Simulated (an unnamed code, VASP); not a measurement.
**Sc2AsP: VASP beside the unnamed code**

```
Sc P As
1.0
     4.12705    0.00000    0.00000
     0.00000    4.12705    0.00000
     0.00000    0.00000    5.93197
Sc P As
2 1 1
Direct
  0.50000 0.00000 0.74569
  0.00000 0.50000 0.25431
  0.00000 0.00000 0.00000
  0.50000 0.50000 0.50000
```

Alike in both runs: task single point; functional PBE; k mesh 4 × 4 × 4; occupations gaussian, width 0.1 eV; no spin polarisation.

```csv
,VASP,unnamed code
version,VASP 6.6.1,unnamed code
potentials or method,"VASP PAW PBE potentials, release 64 (Sc_sv, P, As)","scalar-relativistic, plane waves, PAW"
plane-wave cutoff (eV),520,420
valence electrons in the cell,32,42
```

The unnamed code gave:

| Quantity | Value |
| --- | --- |
| gap on the k mesh at the Fermi level (eV) | 1.43 |
| least direct gap on the mesh (eV) | 1.43 |
| pressure (GPa) | 5.4 |
| largest component of the traceless stress (GPa) | 0.19 |
| rms of the force components (eV/Å) | 0.435 |

**Question.** Estimate VASP's values.

**Answer.** gap on the k mesh at the Fermi level (eV): 1.42; least direct gap on the mesh (eV): 1.43; pressure (GPa): 5.6; largest component of the traceless stress (GPa): 0.19; rms of the force components (eV/Å): 0.443.

Atom by atom the forces differ by 0.008 eV/Å (rms over components). With one functional, cell and mesh, what is left measures potentials, basis and numerics. The two sets of potentials don't hold the same shells in valence.

Caveats: forces of over 1 eV/Å show positions far from the minimum, so gaps and moduli don't describe the material at rest. A k mesh can miss the band edges.

Run times:

- unnamed code: 9.8 s of wall time on 1 thread (processor not recorded), started by `dft run input.yaml --threads 1 --pin off --max-ram 1331MiB --backend cpu --events-out ev --progress --plain --runs-dir out`.

Each run was timed once on a shared host, so it is rough. A time includes anything else that the run computed. The unnamed code was a development build.
